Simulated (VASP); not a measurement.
# CoSnN (Cmc2_1) in VASP: settings compared

Aim: see how the results for CoSnN move with the level of theory and the settings. Levels: RPBE, PBE. Tasks: single point.

Everything below comes from runs of VASP 6.6.1. Logs are shortened: lines on timing, memory, paths and dates and some standing lists are left out, and cuts for length are marked.

## (1) The structure

It takes space group Cmc2_1 (No. 36, orthorhombic). Conventional cell: a = 3.051 Å, b = 5.273 Å, c = 11.775 Å, α = 90.00°, β = 90.00°, γ = 90.00°. Sn (site symmetry m) is surrounded by 3 Co at 2.90 to 2.92 Å and 6 Sn at 3.05 Å and 3 N at 3.31 to 3.33 Å. Around Co (site symmetry m) lie 3 N at 1.83 Å. N (site symmetry m) has 3 Co at 1.83 Å as nearest neighbours.

The cell comes from a database or a generator and needn't be the stable form of this composition.

## (2) Single point, RPBE, collinear spin, ferromagnetic start

INCAR reads:

```
SYSTEM = CoSnN
PREC = Accurate
ENCUT = 520
EDIFF = 1E-6
ISMEAR = 0
SIGMA = 0.1
LREAL = .False.
LASPH = .True.
NELM = 120
ALGO = Fast
ISIF = 2
LWAVE = .False.
LCHARG = .False.
ISPIN = 2
MAGMOM = 0 0 2 2 0 0
LORBIT = 11
LMAXMIX = 4
GGA = RP
```

KPOINTS reads:

```
regular mesh
0
Gamma
  10 10 3
  0 0 0
```

POSCAR reads:

```
CoSnN
3.0459
    0.500790242621     -0.865562887816      0.000000000000
    0.500790242621      0.865562887816      0.000000000000
    0.000000000000      0.000000000000      3.865729997702
Sn Co N
2 2 2
Direct
    0.9987305000      0.0012695000      0.9270240000
    0.0012695000      0.9987305000      0.4270240000
    0.6636890000      0.3363110000      0.2303800000
    0.3363110000      0.6636890000      0.7303800000
    0.3297320000      0.6702680000      0.1872360000
    0.6702680000      0.3297320000      0.6872360000
```

Potentials or basis: VASP PAW PBE potentials, release 64 (Sn_d, Co, N).

Run with:

```console
$ cat potpaw_PBE.64/Sn_d/POTCAR potpaw_PBE.64/Co/POTCAR potpaw_PBE.64/N/POTCAR > POTCAR
$ mpirun -np 1 vasp_std > vasp.out
```

OUTCAR:

```text
SYSTEM = CoSnN
   PREC = Accurate
   ENCUT = 520
   EDIFF = 1E-6
   ISMEAR = 0
   LREAL = .False.
   LASPH = .True.
   NELM = 120
   ISIF = 2
   ISPIN = 2
   LORBIT = 11
   GGA = RP

 ion  position               nearest neighbor table
   1  0.999  0.001  0.927-   4 2.90   4 2.90   4 2.92
   2  0.001  0.999  0.427-   3 2.90   3 2.90   3 2.92
   3  0.664  0.336  0.230-   5 1.83   5 1.83   5 1.83   2 2.90   2 2.90   2 2.92
   4  0.336  0.664  0.730-   6 1.83   6 1.83   6 1.83   1 2.90   1 2.90   1 2.92
   5  0.330  0.670  0.187-   3 1.83   3 1.83   3 1.83
   6  0.670  0.330  0.687-   4 1.83   4 1.83   4 1.83

  LATTYP: Found a base centered orthorhombic cell.
 ALAT       =     3.0507140000
 B/A-ratio  =     1.7283940743
 C/A-ratio  =     3.8596299096

  Lattice vectors:

 A1 = (   1.5253570000,  -2.6364180000,   0.0000000000)
 A2 = (   1.5253570000,   2.6364180000,   0.0000000000)
 A3 = (   0.0000000000,   0.0000000000,  11.7746270000)

Analysis of symmetry for initial positions (statically):
=====================================================================
 Subroutine PRICEL returns:
 Original cell was already a primitive cell.

 Routine SETGRP: Setting up the symmetry group for a
 base centered orthorhombic supercell.

 Subroutine GETGRP returns: Found  4 space group operations
 (whereof  2 operations were pure point group operations)
 out of a pool of  8 trial point group operations.

The static configuration has the point symmetry C_1h.
 The point group associated with its full space group is C_2v.

Analysis of symmetry for dynamics (positions and initial velocities):
=====================================================================
 Subroutine PRICEL returns:
 Original cell was already a primitive cell.

 Routine SETGRP: Setting up the symmetry group for a
 base centered orthorhombic supercell.

 Subroutine GETGRP returns: Found  4 space group operations
 (whereof  2 operations were pure point group operations)
 out of a pool of  8 trial point group operations.

The dynamic configuration has the point symmetry C_1h.
 The point group associated with its full space group is C_2v.

Analysis of structural, dynamic, and magnetic symmetry:
=====================================================================
 Subroutine PRICEL returns:
 Original cell was already a primitive cell.

 Routine SETGRP: Setting up the symmetry group for a
[... 148 lines left out ...]
 Gauss-broadening in eV      SIGMA  =   0.10
  energy-cutoff  :      520.00
  volume of cell :       94.70
 maximum number of plane-waves:      2569
   NGX = 11   NGY = 11   NGZ = 43

 number of electron      55.9999989 magnetization       0.0016945

 Free energy of the ion-electron system (eV)
  ---------------------------------------------------
  ext. energy  EPLUGINS =         0.00000000
  ---------------------------------------------------
  free energy    TOTEN  =       -34.04136176 eV

  energy without entropy =      -34.02356739  energy(sigma->0) =      -34.03246457

 E-fermi :   7.7260     XC(G=0): -10.8719

 val. band max:        7.6930660943   @ k =   0.4000   0.1000   0.3333
 cond. band min:       7.7273531602   @ k =   0.5000   0.4000   0.3333
 fundamental gap:      0.0342870658
 Fermi energy:         7.7260080348

 spin component 1

 k-point     1 :       0.0000    0.0000    0.0000
  band No.  band energies     occupation
      1     -13.9889      1.00000
      2     -13.9878      1.00000
      3     -13.9224      1.00000
      4     -13.9224      1.00000
      5     -13.9182      1.00000
      6     -13.9182      1.00000
[... 901 lines left out ...]
     34       8.3444      0.00000
     35      10.9216      0.00000

 [... further k-points ...]

 spin component 2

 k-point     1 :       0.0000    0.0000    0.0000
  band No.  band energies     occupation
      1     -13.9889      1.00000
      2     -13.9878      1.00000
      3     -13.9224      1.00000
      4     -13.9224      1.00000
      5     -13.9181      1.00000
      6     -13.9181      1.00000
[... 901 lines left out ...]
     34       8.3448      0.00000
     35      10.9305      0.00000

 [... further k-points ...]

------------------------ aborting loop because EDIFF is reached ----------------------------------------

  FORCE on cell =-STRESS in cart. coord.  units (eV):
  Direction    XX          YY          ZZ          XY          YZ          ZX
  --------------------------------------------------------------------------------------
  -------------------------------------------------------------------------------------
  Total        0.5602576      0.5922479      1.9858380      0.0000000      0.0000000      0.0000000
  in kB        9.4784090     10.0196191     33.5963018      0.0000000      0.0000000      0.0000000
  external PRESSURE =      17.6981100 kB  Pullay stress =       0.0000000 kB

 VOLUME and BASIS-vectors are now :
 -----------------------------------------------------------------------------
  energy-cutoff  :      520.00
  volume of cell :       94.70
      direct lattice vectors                 reciprocal lattice vectors
     1.525357000 -2.636418000  0.000000000     0.327792117 -0.189651262  0.000000000
     1.525357000  2.636418000  0.000000000     0.327792117  0.189651262  0.000000000
     0.000000000  0.000000000 11.774627000     0.000000000  0.000000000  0.084928380

 POSITION                                       TOTAL-FORCE (eV/Angst)
 -----------------------------------------------------------------------------------
      1.52536     -2.62972     10.91536         0.000000     -0.007124      0.186336
      1.52536      2.62972      5.02805         0.000000      0.007124      0.186336
      1.52536     -0.86311      2.71264         0.000000      0.030347     -0.187668
      1.52536      0.86311      8.59995         0.000000     -0.030347     -0.187668
      1.52536      0.89780      2.20463         0.000000     -0.037696      0.001332
      1.52536     -0.89780      8.09195         0.000000      0.037696      0.001332
 -----------------------------------------------------------------------------------
    total drift:                                0.000000     -0.000000     -0.001348

  FREE ENERGIE OF THE ION-ELECTRON SYSTEM (eV)
  ---------------------------------------------------
  free  energy   TOTEN  =       -34.0413617582 eV

  energy  without entropy=      -34.0235673863  energy(sigma->0) =      -34.03246457

 total charge

# of ion       s       p       d       tot
------------------------------------------
    1        1.289   0.980  10.004  12.273
    2        1.289   0.980  10.004  12.273
    3        0.482   0.585   7.388   8.455
    4        0.482   0.585   7.388   8.455
    5        1.301   2.307   0.000   3.608
    6        1.301   2.307   0.000   3.608
--------------------------------------------------
tot          6.145   7.743  34.783  48.672

 magnetization (x)

# of ion       s       p       d       tot
------------------------------------------
    1       -0.000  -0.000   0.000  -0.000
    2       -0.000  -0.000   0.000  -0.000
    3        0.000   0.000   0.000   0.000
    4        0.000   0.000   0.000   0.000
    5        0.000   0.000   0.000   0.000
    6        0.000   0.000   0.000   0.000
--------------------------------------------------
tot          0.000   0.000   0.001   0.001
```

It took 6.4 min on 1 thread of AMD EPYC 9R45 (Zen 5), shared host; peak memory 0.44 GiB.

Results:

* Free energy: -34.0414 eV
* Pressure: 1.8 GPa
* Largest force: 0.190 eV/Å
* Band gap on the k mesh: none (metal or under the smearing width)
* Net moment: 0.00 μB per cell
* Valence electrons inside the program's atomic spheres: Sn 12.27; Co 8.46; N 3.61

Forces on the atoms (eV/Å):
```
Sn   0.000 -0.007  0.186
Sn   0.000  0.007  0.186
Co   0.000  0.030 -0.188
Co   0.000 -0.030 -0.188
N    0.000 -0.038  0.001
N    0.000  0.038  0.001
```

Levels at points of the mesh, in eV from the Fermi level:
Spin up:
| k point | band 25 | band 26 | band 27 | band 28 | band 29 | band 30 | band 31 | band 32 |
| --- | --- | --- | --- | --- | --- | --- | --- | --- |
| (0.00, 0.00, 0.00) | -1.54 | -1.54 | 0.85 | 1.91 | 2.79 | 2.79 | 2.80 | 2.80 |
| (0.50, 0.00, 0.00) | -1.56 | -1.56 | -1.39 | -1.11 | 0.07 | 0.39 | 0.42 | 0.57 |
| (0.50, 0.50, 0.00) | -1.57 | -1.56 | -1.38 | -1.11 | 0.07 | 0.38 | 0.42 | 0.58 |
Spin down:
```
           k point  band 25  band 26  band 27  band 28  band 29  band 30  band 31  band 32
(0.00, 0.00, 0.00)    -1.54    -1.54     0.85     1.91     2.79     2.79     2.80     2.80
(0.50, 0.00, 0.00)    -1.56    -1.56    -1.39    -1.11     0.07     0.39     0.42     0.57
(0.50, 0.50, 0.00)    -1.57    -1.56    -1.38    -1.11     0.07     0.38     0.42     0.58
```

Caveat: the starting moments collapsed, and a magnetic state may lie lower; the PAW data sets were made with another functional, which shifts forces and pressure a little; this functional lacks dispersion, which binds the layers, so the pressure and a relaxed spacing across them are unreliable. With open d or f shells a metallic result of RPBE can be an artefact of self-interaction; +U or a hybrid may open a gap.

(Part 1 of 2 ends here.)
